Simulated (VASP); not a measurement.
# CdSe (Cadmoselite): structure and properties in VASP, part 3 of 7

How well does LDA reproduce what experiment finds for CdSe (Cadmoselite)? The cell is relaxed first, and properties follow on it. The start is a cell from a database of measured crystal structures.

VASP 6.6.1, plane waves and PAW; the level of theory is named at each step.

So far, gap on the k-mesh (eV): step 2 (relaxing cell and atoms (LDA)) 0.487; step 3 (k-mesh 6×6×4) 0.490. The relaxed cell has a = 4.250, c = 6.942 Å (conventional setting).

The database entry behind the starting cell differs from later determinations by our own check (inner coordinate of an old entry), so it need not match the best structure at ambient conditions.

## Step 5: Band structure (LDA)

Level of this step: LDA; plane waves and PAW (Cd, Se) (VASP).

Levels along the symmetry lines show where the bands peak and cross; KPOINTS_OPT computes them in the converged potential.

INCAR reads:

```
SYSTEM = CdSe
PREC = Accurate
ENCUT = 400
EDIFF = 1E-06
NELM = 100
ISMEAR = 0
SIGMA = 0.05
LREAL = .FALSE.
ALGO = Normal
GGA = CA
NBANDS = 32
LORBIT = 11
LWAVE = .FALSE.
LCHARG = .FALSE.
KPAR = 4
```

POSCAR reads:

```
CdSe
1.0
    4.2498100725      0.0000000000      0.0000000000
   -2.1249050362      3.6804434841      0.0000000000
    0.0000000000      0.0000000000      6.9423871067
Cd Se
2 2
Direct
    0.3333333333      0.6666666667      0.0048321172
    0.6666666667      0.3333333333      0.5048321172
    0.3333333333      0.6666666667      0.3801678828
    0.6666666667      0.3333333333      0.8801678828
```

KPOINTS reads:

```
Automatic mesh
0
Gamma
6 6 4
0 0 0
```

KPOINTS_OPT reads:

```
Line mode
16
Line-mode
Reciprocal
  0.00000000   0.00000000   0.00000000 GAMMA
  0.50000000   0.00000000   0.00000000 M

  0.50000000   0.00000000   0.00000000 M
  0.33333333   0.33333333   0.00000000 K

  0.33333333   0.33333333   0.00000000 K
  0.00000000   0.00000000   0.00000000 GAMMA

  0.00000000   0.00000000   0.00000000 GAMMA
  0.00000000   0.00000000   0.50000000 A

  0.00000000   0.00000000   0.50000000 A
  0.50000000   0.00000000   0.50000000 L

  0.50000000   0.00000000   0.50000000 L
  0.33333333   0.33333333   0.50000000 H

  0.33333333   0.33333333   0.50000000 H
  0.00000000   0.00000000   0.50000000 A

  0.50000000   0.00000000   0.50000000 L
  0.50000000   0.00000000   0.00000000 M

  0.33333333   0.33333333   0.00000000 K
  0.33333333   0.33333333   0.50000000 H
```

Potentials, in the order of the species: Cd and Se (LDA family, release 64).

Started as:

```
mpirun -np 4 vasp_std
```

What it wrote:

```text
[... set-up lines as in an earlier step ...]
 entering main loop
       N       E                     dE             d eps       ncg     rms          rms(c)
DAV:   1     0.210755750892E+03    0.21076E+03   -0.14541E+04  1344   0.828E+02
DAV:   2    -0.409037261632E+01   -0.21485E+03   -0.20579E+03  1560   0.246E+02
DAV:   3    -0.141969202637E+02   -0.10107E+02   -0.10058E+02  1640   0.549E+01
DAV:   4    -0.142552927009E+02   -0.58372E-01   -0.58365E-01  1472   0.408E+00
DAV:   5    -0.142556432268E+02   -0.35053E-03   -0.35052E-03  1632   0.282E-01    0.958E+00
DAV:   6    -0.135658025538E+02    0.68984E+00   -0.85719E-01  1808   0.931E+00    0.743E+00
DAV:   7    -0.135165136788E+02    0.49289E-01   -0.40205E-01  1616   0.298E+00    0.243E+00
DAV:   8    -0.135090696935E+02    0.74440E-02   -0.48435E-02  1504   0.191E+00    0.367E-01
DAV:   9    -0.135084569834E+02    0.61271E-03   -0.53880E-03  1536   0.721E-01    0.816E-02
DAV:  10    -0.135083934129E+02    0.63570E-04   -0.39143E-04  1552   0.202E-01    0.449E-02
DAV:  11    -0.135084051042E+02   -0.11691E-04   -0.56396E-05  1488   0.424E-02    0.127E-02
DAV:  12    -0.135084049173E+02    0.18691E-06   -0.40948E-06  1528   0.206E-02
   1 F= -.13508405E+02 E0= -.13508405E+02  d E =-.266664E-13
 Start KPOINTS_OPT (optional k-point list driver)
k-point batch [1-21\144]
       N       E                     dE             ncg
DAV:   1     0.779116952148E+03   -0.11410E+05     1344
DAV:   2    -0.376988976217E+04   -0.45490E+04     1544
DAV:   3    -0.398124359639E+04   -0.21135E+03     1624
DAV:   4    -0.398247831237E+04   -0.12347E+01     1472
DAV:   5    -0.398248599693E+04   -0.76846E-02     1608
DAV:   6    -0.398248609518E+04   -0.98251E-04     1480
DAV:   7    -0.398248609694E+04   -0.17554E-05     1440
DAV:   8    -0.398248609700E+04   -0.66586E-07     1000
[...]
k-point batch [127-144\144]
       N       E                     dE             ncg
DAV:   1     0.337033181243E+04   -0.17682E+05     1160
DAV:   2    -0.452496058042E+03   -0.38228E+04     1304
DAV:   3    -0.626111103055E+03   -0.17362E+03     1384
DAV:   4    -0.627061537216E+03   -0.95043E+00     1280
DAV:   5    -0.627067254894E+03   -0.57177E-02     1432
DAV:   6    -0.627067321402E+03   -0.66508E-04     1320
DAV:   7    -0.627067322419E+03   -0.10175E-05     1264
DAV:   8    -0.627067322464E+03   -0.44929E-07      888
```

Run time: 23 s. Hardware: 4 MPI ranks of Intel Xeon 6975P-C (Granite Rapids), shared host; peak memory 0.81 GiB; 78 s of CPU time.

From OUTCAR (step 5):

```text
   k-points           NKPTS =     21   k-points in BZ     NKDIM =     21   number of bands    NBANDS=     32

   NELECT =      36.0000    total number of electrons

 E-fermi :   1.3617

 k-point     1 :       0.0000    0.0000    0.0000
  band No.  band energies     occupation
    ...
     14       0.2870      2.00000
     15       0.2870      2.00000
     16       1.0544      2.00000
     17       1.1186      2.00000
     18       1.1186      2.00000
     19       1.6084      0.00000
     20       3.1642      0.00000
     21       6.8320      0.00000
     22       6.8320      0.00000
     23       7.1089      0.00000
    ...

  Total        0.0247798      0.0247798      0.0266443      0.0000000      0.0000000      0.0000000
  in kB        0.3656199      0.3656199      0.3931297      0.0000000      0.0000000      0.0000000
  external PRESSURE =       0.3747898 kB  Pullay stress =       0.0000000 kB

 POSITION                                       TOTAL-FORCE (eV/Angst)
 -----------------------------------------------------------------------------------
     -0.00000      2.45363      0.03355         0.000000     -0.000000     -0.000336
      2.12491      1.22681      3.50474         0.000000      0.000000     -0.000336
     -0.00000      2.45363      2.63927        -0.000000     -0.000000      0.000336
      2.12491      1.22681      6.11047        -0.000000      0.000000      0.000336
 -----------------------------------------------------------------------------------
    total drift:                                0.000000      0.000000      0.000264

  FREE ENERGIE OF THE ION-ELECTRON SYSTEM (eV)
  ---------------------------------------------------
  free  energy   TOTEN  =       -13.5084049173 eV

  energy  without entropy=      -13.5084049173  energy(sigma->0) =      -13.50840492

[... 8 parts as in an earlier step ...]

[... 8 further parts left out ...]
```

Spin-orbit coupling is off here; it would split degenerate levels, and it lifts a valence top of Se p states by about 0.1 eV.

This step gave:

```yaml
scf_cycles: 12
bands: 32
fermi_energy: 1.362 eV
pressure: 0.03748 GPa
least_gap_on_mesh_and_path: 0.4898 eV
least_direct_gap_on_mesh_and_path: 0.4898 eV
```

Electronic bands along the path, in eV, zero at the valence-band top; v1 is the highest filled band, c1 the lowest empty one:

```tsv
point	v4	v3	v2	v1	c1	c2	c3	c4
Γ	-0.83	-0.06	0.00	0.00	0.49	2.05	5.71	5.71
0.53 of the way	-2.42	-1.55	-0.65	-0.47	2.60	3.35	5.00	5.73
M	-2.89	-2.02	-1.48	-0.82	3.11	3.14	4.58	6.10
0.53 of the way	-2.95	-2.39	-1.64	-1.42	3.94	4.27	4.27	6.06
K	-3.32	-2.05	-2.05	-1.83	3.94	4.80	4.80	6.86
0.47 of the way	-2.76	-1.97	-0.86	-0.79	3.12	4.18	4.96	5.07
Γ	-0.83	-0.06	0.00	0.00	0.49	2.05	5.71	5.71
0.53 of the way	-0.71	-0.71	-0.15	-0.15	1.69	2.15	5.54	5.82
A	-0.44	-0.44	-0.44	-0.44	2.24	2.24	5.73	5.73
0.53 of the way	-1.54	-1.54	-1.05	-1.05	3.22	3.22	4.89	4.89
L	-1.49	-1.49	-1.47	-1.47	2.74	2.74	4.71	4.71
0.47 of the way	-2.12	-2.12	-1.30	-1.30	3.25	3.25	5.11	5.11
H	-2.66	-2.66	-1.23	-1.23	3.63	3.63	5.61	5.61
0.53 of the way	-1.49	-1.49	-1.26	-1.26	3.61	3.61	4.81	4.81
A	-0.44	-0.44	-0.44	-0.44	2.24	2.24	5.73	5.73
jump to L	-1.49	-1.49	-1.47	-1.47	2.74	2.74	4.71	4.71
0.47 of the way	-2.32	-1.84	-1.24	-1.05	2.58	3.18	5.03	5.07
M	-2.89	-2.02	-1.48	-0.82	3.11	3.14	4.58	6.10
jump to K	-3.32	-2.05	-2.05	-1.83	3.94	4.80	4.80	6.86
0.47 of the way	-3.16	-2.07	-1.69	-1.69	4.30	4.30	4.38	6.40
H	-2.66	-2.66	-1.23	-1.23	3.63	3.63	5.61	5.61
```

Of the projections kept (Cd, Se), the largest for each band there; the rest of the weight can lie on other orbitals:

```tsv
point	v4	v3	v2	v1	c1	c2	c3	c4
Γ	Se 0.78	Se 0.81	Se 0.81	Se 0.81	Cd 0.56	Cd 0.66	Cd 0.76	Cd 0.76
M	Se 0.72	Se 0.79	Se 0.74	Se 0.79	Cd 0.52	Cd 0.69	Se 0.59	Se 0.63
K	Se 0.76	Se 0.74	Se 0.74	Se 0.74	Cd 0.64	Se 0.58	Se 0.58	Se 0.78
Γ	Se 0.78	Se 0.81	Se 0.81	Se 0.81	Cd 0.56	Cd 0.66	Cd 0.76	Cd 0.76
A	Se 0.79	Se 0.79	Se 0.79	Se 0.79	Cd 0.52	Cd 0.52	Se 0.60	Se 0.60
L	Se 0.76	Se 0.76	Se 0.78	Se 0.78	Cd 0.63	Cd 0.63	Cd 0.63	Cd 0.63
```

The path finds the gap of the mesh within 0.02 eV, so the mesh comes close to both band edges.

## Step 6: Density of states (LDA)

Here the states are counted by energy and projected on the atoms. The mesh is finer than in the run before.

INCAR, as its differences from that of step 5:

```diff
@@ -5,3 +5,3 @@
 NELM = 100
-ISMEAR = 0
+ISMEAR = -5
 SIGMA = 0.05
@@ -15 +15,2 @@
 KPAR = 4
+NEDOS = 2001
```

POSCAR is that of step 5.

KPOINTS reads:

```
Automatic mesh
0
Gamma
9 9 5
0 0 0
```

Started as:

```
mpirun -np 4 vasp_std
```

What it wrote:

```text
[... set-up lines as in an earlier step ...]
 entering main loop
       N       E                     dE             d eps       ncg     rms          rms(c)
DAV:   1     0.213086549720E+03    0.21309E+03   -0.14496E+04  2304   0.830E+02
DAV:   2    -0.376196572236E+01   -0.21685E+03   -0.20743E+03  2656   0.248E+02
DAV:   3    -0.141965669284E+02   -0.10435E+02   -0.10384E+02  2808   0.558E+01
DAV:   4    -0.142584426349E+02   -0.61876E-01   -0.61870E-01  2488   0.420E+00
DAV:   5    -0.142588175441E+02   -0.37491E-03   -0.37491E-03  2840   0.291E-01    0.957E+00
DAV:   6    -0.135710981726E+02    0.68772E+00   -0.86320E-01  3128   0.931E+00    0.742E+00
DAV:   7    -0.135223929105E+02    0.48705E-01   -0.40433E-01  2792   0.297E+00    0.243E+00
DAV:   8    -0.135149146636E+02    0.74782E-02   -0.48622E-02  2576   0.191E+00    0.367E-01
DAV:   9    -0.135143027334E+02    0.61193E-03   -0.54261E-03  2712   0.724E-01    0.808E-02
DAV:  10    -0.135142378124E+02    0.64921E-04   -0.39582E-04  2672   0.203E-01    0.442E-02
DAV:  11    -0.135142495397E+02   -0.11727E-04   -0.57425E-05  2664   0.428E-02    0.123E-02
DAV:  12    -0.135142493228E+02    0.21682E-06   -0.43247E-06  2720   0.212E-02
   1 F= -.13514249E+02 E0= -.13514249E+02  d E =0.000000E+00
```

It took 8.2 s on 4 MPI ranks; peak memory 0.78 GiB; 27 s of CPU time.

Parts of OUTCAR (step 6):

```text
   k-points           NKPTS =     36   k-points in BZ     NKDIM =     36   number of bands    NBANDS=     32

   NELECT =      36.0000    total number of electrons

 E-fermi :   1.1174

 k-point     1 :       0.0000    0.0000    0.0000
  band No.  band energies     occupation
    ...
     14       0.2847      2.00000
     15       0.2847      2.00000
     16       1.0524      2.00000
     17       1.1161      2.00000
     18       1.1161      2.00000
     19       1.6076      0.00000
     20       3.1638      0.00000
     21       6.8315      0.00000
     22       6.8315      0.00000
     23       7.1085      0.00000
    ...

  Total        0.0118765      0.0118765      0.0422607      0.0000000      0.0000000      0.0000000
  in kB        0.1752346      0.1752346      0.6235471      0.0000000      0.0000000      0.0000000
  external PRESSURE =       0.3246721 kB  Pullay stress =       0.0000000 kB

 POSITION                                       TOTAL-FORCE (eV/Angst)
 -----------------------------------------------------------------------------------
     -0.00000      2.45363      0.03355        -0.000000      0.000000     -0.001853
      2.12491      1.22681      3.50474         0.000000     -0.000000     -0.001853
     -0.00000      2.45363      2.63927         0.000000      0.000000      0.001853
      2.12491      1.22681      6.11047        -0.000000      0.000000      0.001853
 -----------------------------------------------------------------------------------
    total drift:                                0.000000      0.000000      0.000269

  FREE ENERGIE OF THE ION-ELECTRON SYSTEM (eV)
  ---------------------------------------------------
  free  energy   TOTEN  =       -13.5142493228 eV

  energy  without entropy=      -13.5142493228  energy(sigma->0) =      -13.51424932

[... 7 parts as in an earlier step ...]

[... 9 further parts left out ...]
```

This step gave:

```yaml
irreducible_k_points: 36
fermi_energy: 1.117 eV
pressure: 0.03247 GPa
gap_on_the_k_mesh: 0.4915 eV
least_direct_gap_on_the_k_mesh: 0.4915 eV
```

The density of states has structure finer than the step of the table below, so its rows give means over 0.5 eV, whole bins alone (the curve runs from -12.0 to 6.31 eV). Peaks (eV: height): total -7.95: 51.5, -7.66: 55.5; Se p -7.95: 1.40, -4.31: 1.79, -2.16: 1.41, -1.20: 2.88; Cd s -4.31: 1.46, 3.41: 0.602, 5.04: 0.411; Cd p -1.20: 0.424, 3.41: 0.191, 4.97: 0.506, 6.23: 0.998; Cd d -7.95: 46.0, -7.66: 52.4.

States under -12.0 eV and over 6.3 eV are left out. The density of states by energy, zero at the valence-band top; means over each step; values in states/eV/cell:

```tsv
energy (eV)	total	Se p	Cd s	Cd p	Cd d	Se s
-8.5	0	0	0	0	0	0
-8.0	20.3	0.466	0.0263	0.0161	18.3	0.0134
-7.5	17.9	0.0705	0.0425	0.0102	16.5	0.186
-7.0	1.71	0.00478	0.00460	0.00500	1.51	0.0951
-6.5	0	0	0	0	0	0
-6.0	0	0	0	0	0	0
-5.5	0	0	0	0	0	0
-5.0	6.7e-5	1.8e-5	1.1e-5	2.0e-6	0	1.0e-6
-4.5	2.54	0.680	0.548	0.0320	0.0738	0.0159
-4.0	2.83	0.751	0.560	0.0448	0.142	0.0591
-3.5	1.24	0.331	0.204	0.0276	0.0907	0.0492
-3.0	1.27	0.402	0.0927	0.0722	0.0684	0.0294
-2.5	2.31	0.805	0.101	0.154	0.121	0.0343
-2.0	3.26	1.27	0.0676	0.239	0.165	0.0219
-1.5	4.16	1.78	0.0424	0.290	0.251	0.0150
-1.0	4.43	2.05	0.0226	0.279	0.309	0.00906
-0.5	1.66	0.829	0.00266	0.0806	0.144	0.00125
0.0	0.221	0.117	5.6e-5	0.00753	0.0219	2.7e-5
0.5	7.1e-4	9.9e-5	1.4e-4	0	0	1.1e-4
1.0	0.0141	0.00224	0.00281	1.4e-4	5.6e-5	0.00217
1.5	0.0715	0.0140	0.0129	0.00151	0.00120	0.00982
2.0	0.202	0.0412	0.0350	0.00630	0.00264	0.0245
2.5	0.836	0.123	0.151	0.0406	0.00902	0.0810
3.0	2.38	0.297	0.423	0.136	0.0326	0.184
3.5	2.77	0.342	0.510	0.159	0.0561	0.138
4.0	1.37	0.198	0.231	0.0709	0.0352	0.0444
4.5	0.949	0.156	0.121	0.0531	0.0315	0.0130
5.0	4.35	0.575	0.344	0.386	0.147	0.0484
5.5	2.39	0.323	0.147	0.250	0.0756	0.0309
6.0	2.51	0.236	0.0614	0.390	0.0643	0.0239
```

The gap on this mesh is 0.49 eV. In the top eV of the valence band the largest shares in the PAW spheres are Se p 49 %, Cd d 8 % and Cd p 5 %; in the lowest eV of the conduction band, Cd s 19 %, Se p 17 % and Se s 15 %. The rest lies in smaller channels or between the spheres.

[end of part 3 of 7]

[Lines on the potential files, build, host, timing and source positions are cut from VASP's logs without a mark.]

[Logs are printed without paths, hosts, clocks, repeated set-up lines and the standing remarks that a program may print on its own settings, such as how far it seeks lower states.]

[Hosts, paths, dates, database ids (printed as entryN), source tags and the programs' standing remarks are cut or masked in the printed files.]

[A measured line is paired with the nearest computed mode of its activity, which favours agreement.]

[In band tables of VASP the shares of atoms and orbitals are scaled to a sum of 1 inside the atoms' spheres.]
